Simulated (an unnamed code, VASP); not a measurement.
# H30C17O6 (amorphous polyethylene with carbon dioxide at 480 K): VASP beside the unnamed code

One calculation is typed for both programs; each brings its own data sets. How far apart do they land? The structure shown is the end of the unnamed-code relaxation below.

Program: the unnamed code. Level of theory: plane waves, with VASP 6.6.1 beside it; PBE with D3(BJ). Results are calculated unless marked as measured.

## (1) Set-up

The cell holds 106 atoms: 34 C, 60 H and 12 O. Cell: a = 10.089 Å, b = 10.555 Å, c = 10.563 Å, α = 86.2°, β = 85.4°, γ = 98.1°. As first built, before any earlier steps moved the atoms or strained the cell (in the runner's words): 2 polyethylene chains of 6 units, 6 carbon dioxide placed at random, at 0.819 g/cm^3; overlaps pushed apart, then 20 ps at 800 K with MMFF94 bonds, angles, torsions, charges and radii (Halgren, J. Comput. Chem. 17, 490 (1996)) in harmonic and 12-6 forms; charges of ions scaled by 0.8. Snapshot after 30 ps at 480 K and fixed volume.

## (2) the unnamed code: relaxation, PBE with D3(BJ)

The unnamed code runs on its default PAW (the set named soft_2) files.

This run makes the geometry at which the two programs are then compared.

Contents of input.yaml:

```yaml
crystal:
  lattice:
    - [10.05346, -0.72928, 0.4249]
    - [-0.73657, 10.52323, 0.36217]
    - [0.42915, 0.36217, 10.54839]
  atoms:
    - { symbol: C, position: [0.58736, 0.87029, 0.85051] }
    - { symbol: C, position: [0.68645, 0.94271, 0.93265] }
    - { symbol: C, position: [0.82345, 0.9967, 0.85976] }
    - { symbol: C, position: [0.93308, 0.04701, 0.94477] }
    - { symbol: C, position: [0.90162, 0.16029, 0.01925] }
    - { symbol: C, position: [0.00782, 0.20365, 0.11034] }
    - { symbol: C, position: [0.02054, 0.10132, 0.21623] }
    - { symbol: C, position: [0.10562, 0.15051, 0.3215] }
    - { symbol: C, position: [0.12504, 0.04257, 0.41975] }
    - { symbol: C, position: [0.15803, 0.08699, 0.5501] }
    - { symbol: C, position: [0.2974, 0.16812, 0.55061] }
    - { symbol: C, position: [0.31232, 0.23856, 0.67184] }
    - { symbol: C, position: [0.45709, 0.30283, 0.68524] }
    - { symbol: C, position: [0.55127, 0.20937, 0.7277] }
    - { symbol: H, position: [0.56288, 0.93278, 0.77086] }
    - { symbol: H, position: [0.4913, 0.83013, 0.90592] }
    - { symbol: H, position: [0.63006, 0.78952, 0.81069] }
    - { symbol: H, position: [0.70396, 0.87716, 0.01319] }
    - { symbol: H, position: [0.64001, 0.02073, 0.97451] }
    - { symbol: H, position: [0.86021, 0.92025, 0.80666] }
    - { symbol: H, position: [0.80937, 0.07392, 0.78859] }
    - { symbol: H, position: [0.02966, 0.07556, 0.88502] }
    - { symbol: H, position: [0.94925, 0.9665, 0.01091] }
    - { symbol: H, position: [0.80236, 0.13559, 0.07506] }
    - { symbol: H, position: [0.89154, 0.24118, 0.95125] }
    - { symbol: H, position: [0.98068, 0.28976, 0.15401] }
    - { symbol: H, position: [0.10767, 0.23372, 0.05662] }
    - { symbol: H, position: [0.06402, 0.02078, 0.17605] }
    - { symbol: H, position: [0.91802, 0.06028, 0.25925] }
    - { symbol: H, position: [0.20458, 0.20111, 0.27904] }
[... 70 atom lines left out ...]
    - { symbol: O, position: [0.81436, 0.65494, 0.90934] }
    - { symbol: C, position: [0.80238, 0.54525, 0.89392] }
    - { symbol: O, position: [0.79014, 0.43557, 0.87905] }
    - { symbol: O, position: [0.90056, 0.29729, 0.60513] }
    - { symbol: C, position: [0.83607, 0.31326, 0.51926] }
    - { symbol: O, position: [0.77231, 0.32949, 0.43304] }
kpoints:
  mp_grid: { grid: [1, 1, 1] }
hamiltonian:
  xc: pbe
  dispersion: d3bj
scf:
  occupations: { method: fixed }
output:
  forces: true
  eigenvalues: true
  stress: true
relax:
  f_tol: 0.05
  max_steps: 70
```

Started as:

```
$ dft run input.yaml --threads 4 --pin off --max-ram 8192MiB --backend cpu --events-out ev --progress --plain --runs-dir out
```

Numbers of over 12 decimals in the logs are rounded to 6 here.

What it wrote:

```text
Warning: output.stress: scf.convergence.dr2_threshold = 1e-7 eV (the SCF's general default) is looser than the 1.06e-8 eV advised for a printed stress (1e-10 eV for each atom of the cell: 106). What an SCF threshold leaves in a stress goes as its square root, and in the free energy as the threshold itself, and one threshold admits the most on a small cell: [figures from the program's tests cut] Every solve of this ru [...]
Engine: dft, aarch64-unknown-linux-gnu
Pseudopotentials: kind: paw
Pseudopotential: C, paw, valence charge 4, recommended cutoff 420 eV (normal), C.paw
Pseudopotential: H, paw, valence charge 1, recommended cutoff 420 eV (normal), H.paw
Pseudopotential: O, paw, valence charge 6, recommended cutoff 420 eV (normal), O.paw
Functional definition: PBE
  parameter kappa = 0.804
  parameter beta = 0.066725
  exchange = pbe_x(kappa = kappa, mu = beta*pi^2/3)
  correlation = pbe_c(beta = beta)
Crystal: 106 atoms, lattice volume = 1106.835 Å³
Basis set: ecut = 420 eV, 21663 PW (Γ), exchange–correlation on 144×144×144 points (8 copies of the dense FFT grid, shifted against one another)
Bands: 240, of which v1, the nominal top of the filled ones, is band 134 counted from 1 (133 counted from 0)
Symmetry: 1 space group operations
Space group: P1 (ITA 1), of the structure as read, at distance tolerance 1.0e-4 Å
k-points: 1
Non-local potential: C, projectors of the file, l = 0: 2, l = 1: 2, l = 2: 1
Non-local potential: H, projectors of the file, l = 0: 2, l = 1: 1
Non-local potential: O, projectors of the file, l = 0: 2, l = 1: 2, l = 2: 1
PAW form: soft (Blöchl's): semilocal exchange-correlation on the pseudo side does not see the compensation charge
PAW one-centre angular grid: C, 110 points (default); XC on 64 Gauss nodes
PAW one-centre angular grid: H, 110 points (default); XC on 64 Gauss nodes
PAW one-centre angular grid: O, 110 points (default); XC on 64 Gauss nodes
Initial density: superposition of atomic densities (neutral atoms: chi_scale 0, normalization atom), corrected by the library's trained network
Initial wavefunctions: pseudopotential atomic-orbital guess
Functional: x = pbe(κ = 0.804, μ = 0.219515), c = pbe(β = 0.066725)
SCF iter   1: F=—  HF=-16309.002035 eV  |F-HF|=—  |Δ(HF+E_count)|=         —  Δρ=5.64e-3  dr2=8.07e-1  ethr=1.77e-3  ⟨swp⟩=5.0  Hψ=921  notcnv=0  defer=104
preconditioner: auto → Resta (q_TF=auto, 2.154 Å⁻¹)  ε∞=2.4  [insulator: Δε(μ)=6.100 eV  Ē_g=14.566 eV  n_scr=192 (ndim 8)  ℏωp=17.4 eV  f_vac=0.211  ε∞_Penn≈2.4]
SCF iter   2: F=—  HF=-16308.749142 eV  |F-HF|=—  |Δ(HF+E_count)|=   2.53e-1  Δρ=2.85e-3  dr2=2.04e-1  ethr=3.01e-4  ⟨swp⟩=2.0  Hψ=359  notcnv=0  defer=104
SCF iter   3: F=—  HF=-16308.672363 eV  |F-HF|=—  |Δ(HF+E_count)|=   7.68e-2  Δρ=1.88e-3  dr2=4.74e-2  ethr=7.62e-5  ⟨swp⟩=3.0  Hψ=267  notcnv=0  defer=104
SCF iter   4: F=—  HF=-16308.663771 eV  |F-HF|=—  |Δ(HF+E_count)|=   8.59e-3  Δρ=1.45e-3  dr2=2.32e-2  ethr=1.77e-5  ⟨swp⟩=3.0  Hψ=417  notcnv=0  defer=104
SCF iter   5: F=—  HF=-16308.658685 eV  |F-HF|=—  |Δ(HF+E_count)|=   5.09e-3  Δρ=3.92e-4  dr2=1.68e-3  ethr=8.66e-6  ⟨swp⟩=3.0  Hψ=276  notcnv=0  defer=104
SCF iter   6: F=—  HF=-16308.658503 eV  |F-HF|=—  |Δ(HF+E_count)|=   1.82e-4  Δρ=1.76e-4  dr2=3.22e-4  ethr=6.25e-7  ⟨swp⟩=2.0  Hψ=273  notcnv=0  defer=104
SCF iter   7: F=-16308.658541 eV  HF=-16308.658531 eV  |F-HF|=1.03e-5  |Δ(HF+E_count)|=   2.73e-5  Δρ=5.09e-5  dr2=2.95e-5  ethr=2.33e-8  ⟨swp⟩=15.0  Hψ=1745  notcnv=0
SCF 1 converged in 7 iterations: F = -16308.658541 eV  dr2 = 2.95e-5
  greatest PAW one-centre occupation: 0.885 electrons in one spin orbital (limit 2), on the O atom at site 102 (counted from 0), in its partial waves of l = 0
relax step   1: F+E_penalty+E_count = -16308.65854079 eV  Δ(F+E_penalty+E_count) = +0.000e0 eV  max|allowed force component| = 5.904e-1 eV/Å  Δτ_max = 0.0000 Å  (7 SCF iters, dr2 threshold 6.25e-5 eV, accepted)
Initial density: handed on by an earlier stage of this run
Initial wavefunctions: those handed on with the density
[...]
F+E_penalty+E_count = -16308.71775510 eV   max|allowed force component| = 3.788e-2 eV/Å
  atoms:
    - { symbol: C, position: [0.588247, 0.871681, 0.851126] }
    - { symbol: C, position: [0.686575, 0.943783, 0.933375] }
    - { symbol: C, position: [0.822595, 0.997232, 0.860654] }
    - { symbol: C, position: [0.931567, 0.046694, 0.945721] }
    - { symbol: C, position: [0.901070, 0.159971, 0.020443] }
    - { symbol: C, position: [0.00698433, 0.203362, 0.110886] }
    - { symbol: C, position: [0.020374, 0.101231, 0.216643] }
    - { symbol: C, position: [0.105271, 0.150708, 0.321438] }
    - { symbol: C, position: [0.124847, 0.043078, 0.419846] }
    - { symbol: C, position: [0.158610, 0.087847, 0.549788] }
    - { symbol: C, position: [0.297127, 0.168458, 0.549532] }
    - { symbol: C, position: [0.312915, 0.238803, 0.670648] }
    - { symbol: C, position: [0.456570, 0.303101, 0.683246] }
    - { symbol: C, position: [0.550233, 0.209773, 0.725186] }
    - { symbol: H, position: [0.564766, 0.934286, 0.771231] }
    - { symbol: H, position: [0.492791, 0.832204, 0.906371] }
    - { symbol: H, position: [0.630006, 0.790461, 0.811695] }
    - { symbol: H, position: [0.703487, 0.878143, 0.013954] }
    - { symbol: H, position: [0.641047, 0.022158, 0.974988] }
    - { symbol: H, position: [0.858379, 0.920572, 0.807466] }
    - { symbol: H, position: [0.809110, 0.074769, 0.789703] }
    - { symbol: H, position: [0.027191, 0.074911, 0.885846] }
    - { symbol: H, position: [0.947231, 0.965858, 0.011581] }
    - { symbol: H, position: [0.803129, 0.135357, 0.076911] }
    - { symbol: H, position: [0.890706, 0.240924, 0.952705] }
    - { symbol: H, position: [0.980370, 0.289509, 0.154609] }
    - { symbol: H, position: [0.105471, 0.233484, 0.056451] }
    - { symbol: H, position: [0.063165, 0.020640, 0.176303] }
    - { symbol: H, position: [0.919128, 0.060186, 0.260329] }
    - { symbol: H, position: [0.203106, 0.201113, 0.278406] }
    - { symbol: H, position: [0.056009, 0.223755, 0.369483] }
    - { symbol: H, position: [0.032267, 0.972861, 0.433251] }
    - { symbol: H, position: [0.202739, 0.989249, 0.380937] }
    - { symbol: H, position: [0.151936, 0.00407653, 0.619189] }
    - { symbol: H, position: [0.081365, 0.144450, 0.584994] }
    - { symbol: H, position: [0.314886, 0.240156, 0.467047] }
    - { symbol: H, position: [0.375026, 0.105589, 0.537106] }
    - { symbol: H, position: [0.279004, 0.171172, 0.754892] }
[...]
- { symbol: C, position: [0.180361, 0.717528, 0.193331] }
    - { symbol: C, position: [0.179020, 0.622003, 0.308712] }
    - { symbol: C, position: [0.150097, 0.679459, 0.435304] }
    - { symbol: C, position: [0.160084, 0.589725, 0.552574] }
    - { symbol: C, position: [0.116527, 0.644978, 0.677038] }
    - { symbol: C, position: [0.132356, 0.561648, 0.797561] }
    - { symbol: C, position: [0.277789, 0.564610, 0.829978] }
    - { symbol: C, position: [0.292455, 0.474913, 0.945991] }
    - { symbol: C, position: [0.429932, 0.501244, 0.997960] }
    - { symbol: C, position: [0.441218, 0.422744, 0.122444] }
    - { symbol: C, position: [0.576908, 0.452845, 0.178334] }
    - { symbol: C, position: [0.615889, 0.593845, 0.202655] }
    - { symbol: C, position: [0.751288, 0.622465, 0.258352] }
    - { symbol: C, position: [0.791658, 0.765265, 0.272635] }
[...]
- { symbol: H, position: [0.656124, 0.422420, 0.114118] }
    - { symbol: H, position: [0.620005, 0.654888, 0.113461] }
    - { symbol: H, position: [0.537128, 0.624312, 0.267572] }
    - { symbol: H, position: [0.747717, 0.567046, 0.350807] }
    - { symbol: H, position: [0.829538, 0.587272, 0.196766] }
    - { symbol: H, position: [0.884130, 0.784192, 0.320669] }
    - { symbol: H, position: [0.809082, 0.820086, 0.179314] }
    - { symbol: H, position: [0.711264, 0.803887, 0.327553] }
    - { symbol: O, position: [0.229677, 0.904196, 0.890346] }
    - { symbol: C, position: [0.280292, 0.970962, 0.962296] }
    - { symbol: O, position: [0.331284, 0.038083, 0.034056] }
    - { symbol: O, position: [0.713699, 0.554210, 0.627464] }
    - { symbol: C, position: [0.629161, 0.606825, 0.587988] }
    - { symbol: O, position: [0.544491, 0.659243, 0.548770] }
    - { symbol: O, position: [0.735982, 0.027030, 0.501541] }
    - { symbol: C, position: [0.777930, 0.936378, 0.542425] }
    - { symbol: O, position: [0.819805, 0.845635, 0.582770] }
    - { symbol: O, position: [0.473018, 0.922190, 0.319895] }
    - { symbol: C, position: [0.520718, 0.025451, 0.277812] }
    - { symbol: O, position: [0.568541, 0.128438, 0.235847] }
    - { symbol: O, position: [0.815256, 0.655466, 0.909012] }
    - { symbol: C, position: [0.802956, 0.545757, 0.893638] }
    - { symbol: O, position: [0.790387, 0.436067, 0.878814] }
    - { symbol: O, position: [0.900950, 0.295628, 0.604056] }
    - { symbol: C, position: [0.837013, 0.311655, 0.518288] }
    - { symbol: O, position: [0.773794, 0.327932, 0.432156] }
```

It took 25 s on 4 threads of Arm Neoverse V1, shared host; peak memory 1.1 GiB.

Reading the cycles: dr2 is the Hartree energy of the density residual (eV), the measure of convergence; HF is the Harris–Foulkes estimate of the energy, which meets the free energy F at convergence.

## (3) VASP: single point, PBE with D3(BJ), pair 1

The same cell, functional and mesh now go to VASP, with its own data sets.

Lines of VASP's logs that name or quote its potential files are left out.

Contents of INCAR:

```
SYSTEM = H30C17O6
PREC = Accurate
ENCUT = 600
EDIFF = 1E-06
NELM = 120
ISMEAR = 0
SIGMA = 0.01
LREAL = Auto
ALGO = Normal
GGA = PE
IVDW = 12
NBANDS = 208
LORBIT = 11
LWAVE = .FALSE.
LCHARG = .FALSE.
ISIF = 2
LASPH = .TRUE.
GGA_COMPAT = .FALSE.
EFERMI = MIDGAP
NCORE = 2
```

Contents of POSCAR:

```
H30C17O6
1.0
   10.0534600000     -0.7292800000      0.4249000000
   -0.7365700000     10.5232300000      0.3621700000
    0.4291500000      0.3621700000     10.5483900000
C H O
34 60 12
Direct
    0.5882500000      0.8716800000      0.8511300000
    0.6865700000      0.9437800000      0.9333800000
    0.8225900000      0.9972300000      0.8606500000
    0.9315700000      0.0466900000      0.9457200000
    0.9010700000      0.1599700000      0.0204400000
    0.0069800000      0.2033600000      0.1108900000
    0.0203700000      0.1012300000      0.2166400000
    0.1052700000      0.1507100000      0.3214400000
    0.1248500000      0.0430800000      0.4198500000
    0.1586100000      0.0878500000      0.5497900000
    0.2971300000      0.1684600000      0.5495300000
    0.3129200000      0.2388000000      0.6706500000
    0.4565700000      0.3031000000      0.6832500000
    0.5502300000      0.2097700000      0.7251900000
    0.1803600000      0.7175300000      0.1933300000
    0.1790200000      0.6220000000      0.3087100000
    0.1501000000      0.6794600000      0.4353000000
    0.1600800000      0.5897200000      0.5525700000
    0.1165300000      0.6449800000      0.6770400000
    0.1323600000      0.5616500000      0.7975600000
    0.2777900000      0.5646100000      0.8299800000
    0.2924500000      0.4749100000      0.9459900000
    0.4299300000      0.5012400000      0.9979600000
    0.4412200000      0.4227400000      0.1224400000
    0.5769100000      0.4528500000      0.1783300000
    0.6158900000      0.5938400000      0.2026600000
    0.7512900000      0.6224600000      0.2583500000
    0.7916600000      0.7652700000      0.2726300000
    0.2802900000      0.9709600000      0.9623000000
    0.6291600000      0.6068200000      0.5879900000
[... 70 atom lines left out ...]
    0.4730200000      0.9221900000      0.3199000000
    0.5685400000      0.1284400000      0.2358500000
    0.8152600000      0.6554700000      0.9090100000
    0.7903900000      0.4360700000      0.8788100000
    0.9009500000      0.2956300000      0.6040600000
    0.7737900000      0.3279300000      0.4321600000
```

Contents of KPOINTS:

```
Automatic mesh
0
Gamma
1 1 1
0 0 0
```

Potentials, in the order of the species: C, H and O (PBE family, release 64).

Started as:

```
$ mpirun -np 8 vasp_gam
```

What it wrote:

```text
[banner, memory and clock lines left out]
running    8 mpi-ranks, on    1 nodes
[...]
LDA part: xc-table for (Slater+PW92), standard interpolation
 POSCAR, INCAR and KPOINTS ok, starting setup
[...]
entering main loop
       N       E                     dE             d eps       ncg     rms          rms(c)
DAV:   1     0.205543463641E+04    0.20554E+04   -0.14891E+05   416   0.132E+03
DAV:   2    -0.426663222725E+03   -0.24821E+04   -0.23582E+04   536   0.293E+02
DAV:   3    -0.669689344809E+03   -0.24303E+03   -0.24132E+03   520   0.940E+01
DAV:   4    -0.675256354421E+03   -0.55670E+01   -0.55476E+01   536   0.159E+01
[...]
DAV:  17    -0.615270694857E+03    0.30973E-05   -0.26391E-05   496   0.142E-02    0.529E-03
DAV:  18    -0.615270693469E+03    0.13877E-05   -0.59117E-06   512   0.720E-03    0.220E-03
DAV:  19    -0.615270693393E+03    0.76219E-07   -0.14798E-06   392   0.366E-03
   1 F= -.62040552E+03 E0= -.62040552E+03  d E =0.000000E+00
```

Hardware: 8 MPI ranks of AMD EPYC 9R45 (Zen 5), shared host.

Parts of OUTCAR (step 3):

```text
  FREE ENERGIE OF THE ION-ELECTRON SYSTEM (eV)
  ---------------------------------------------------
  free  energy   TOTEN  =      -620.4055172330 eV

  energy  without entropy=     -620.4055172330  energy(sigma->0) =     -620.40551723
```

The run ends at a pressure of 0.25 GPa, with forces up to 0.66 eV/Å.

## (4) Comparison

Known differences besides the potentials themselves: fixed occupations in the unnamed code, narrow Gaussian smearing in VASP; the cutoff is 420 eV in the unnamed code and 600 eV in VASP (PREC = Accurate, projectors in real space). Total energies have different zeros and are not compared.

Compared:

```csv
quantity,unnamed code,VASP,difference
pressure (GPa),-0.03,0.25,-0.28
gap on the k mesh (eV),5.664,5.627,+0.037
```

Forces on 7 of the 106 atoms, those with the largest forces and the largest differences (eV/Å; atoms numbered as in POSCAR):

```csv
atom,"unnamed code x, y, z","VASP x, y, z"
O95,"-0.013, -0.002, -0.009","-0.274, -0.368, -0.437"
O97,"0.038, -0.023, 0.009","0.510, -0.338, 0.235"
O98,"-0.034, 0.028, -0.020","-0.504, 0.341, -0.244"
O100,"0.004, -0.016, -0.008","0.268, -0.528, 0.207"
O102,"0.003, 0.008, -0.001","0.206, 0.548, -0.204"
O105,"0.011, -0.001, 0.026","0.367, -0.098, 0.498"
O106,"-0.011, 0.010, -0.017","-0.372, 0.108, -0.504"
```

The forces differ by 119 meV/Å r.m.s., where the r.m.s. force is 0.010 eV/Å in the unnamed code and 0.122 eV/Å in VASP: the atoms lie near their places of rest in the unnamed code, so a percentage would say little (all taken over all components). A gap on the mesh is an upper bound, since the band edges may lie between its points.

## (5) the unnamed code: relaxation, PBE with D3(BJ)

This run makes the geometry at which the two programs are then compared. The cell compared in this pair holds 1084.92 Å³, against 1106.84 Å³ for the pair before.

The structure compared here is the end of the unnamed-code relaxation.

Edit input.yaml of step 2 so:

```diff
@@ -2,5 +2,5 @@
   lattice:
-    - [10.05346, -0.72928, 0.4249]
-    - [-0.73657, 10.52323, 0.36217]
-    - [0.42915, 0.36217, 10.54839]
+    - [9.85438, -0.72928, 0.4249]
+    - [-0.72199, 10.52323, 0.36217]
+    - [0.42065, 0.36217, 10.54839]
   atoms:
```

Started as:

```
$ dft run input.yaml --threads 4 --pin off --max-ram 8192MiB --backend cpu --events-out ev --progress --plain --runs-dir out
```

What it wrote:

```text
[...]
Crystal: 106 atoms, lattice volume = 1084.917 Å³
Basis set: ecut = 420 eV, 21241 PW (Γ), exchange–correlation on 144×144×144 points (8 copies of the dense FFT grid, shifted against one another)
Bands: 240, of which v1, the nominal top of the filled ones, is band 134 counted from 1 (133 counted from 0)
Symmetry: 1 space group operations
[...]
k-points: 1
[...]
- { symbol: C, position: [0.777353, 0.935890, 0.540373] }
    - { symbol: O, position: [0.819606, 0.844900, 0.580827] }
    - { symbol: O, position: [0.474415, 0.922277, 0.320365] }
    - { symbol: C, position: [0.521287, 0.026117, 0.278507] }
    - { symbol: O, position: [0.568289, 0.129682, 0.236765] }
    - { symbol: O, position: [0.812215, 0.655818, 0.910224] }
    - { symbol: C, position: [0.800392, 0.546157, 0.894702] }
    - { symbol: O, position: [0.788280, 0.436511, 0.879730] }
    - { symbol: O, position: [0.901924, 0.297881, 0.605031] }
    - { symbol: C, position: [0.837509, 0.313511, 0.518540] }
    - { symbol: O, position: [0.773824, 0.329392, 0.431695] }
```

The job ended after 32 s (4 threads of Arm Neoverse V1, shared host; peak memory 1.1 GiB).

(Part 1 of 2 ends here.)

[Lines on the potential files, build, host, timing and source positions are cut from VASP's logs without a mark.]

[Logs are printed without paths, hosts, clocks, repeated set-up lines and the standing remarks that a program may print on its own settings, such as how far it seeks lower states.]

[Hosts, paths, dates, database ids (printed as entryN), source tags and the programs' standing remarks are cut or masked in the printed files.]

[VASP runs that did not converge can be left out without a line of their own.]

[The MMFF94 radii named for the starting cell were scaled by 0.96; in molecules described by MMFF94, hydrogen bound to N, O or S took a small fixed 12-6 site in their place.]
